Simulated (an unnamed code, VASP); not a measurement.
# Si in VASP and in the unnamed code

```
Si
1.0
     0.00000    2.86124    2.78262
     2.56042    0.00000    2.78262
     2.56042    2.86124    0.00000
Si
2
Direct
  0.50000 0.50000 0.50000
  0.75000 0.75000 0.75000
```

Change from the starting cell: strain +e along x and -e along y -0.0550, strain +e along z and -e/2 along x and y +0.0175.

Alike in both runs: task single point; functional PBE; k mesh 8 × 8 × 8; occupations gaussian, width 0.05 eV; no spin polarisation.

|  | VASP | unnamed code |
| --- | --- | --- |
| version | VASP 6.6.1 | unnamed code |
| potentials or method | VASP PAW PBE potentials, release 64 (Si), cutoff 520 eV | scalar-relativistic, plane waves, PAW |
| valence electrons in the cell | 8 | 8 |

```tsv
	VASP	unnamed code	unnamed code less VASP
gap on the k mesh at the Fermi level (eV)	none	none	-
pressure (GPa)	-0.1	0.0	+0.06
traceless stress, the component that is largest in VASP (GPa)	5.17	5.15	-0.015
```

A gap of «none» marks a metal or a gap that the smearing closes.

Cost of the runs:

- unnamed code: 0.74 s of wall time on 1 thread of an AMD EPYC 9R45 (Zen 5), started by `dft run input.yaml --threads 1 --pin off --max-ram 2048MiB --backend cpu --events-out ev --progress --plain --runs-dir out`.

Each run was timed once on a host shared with other jobs, which can slow it. A run may also have computed things that aren't shown. The unnamed code was a development build. These times show the scale of the cost.
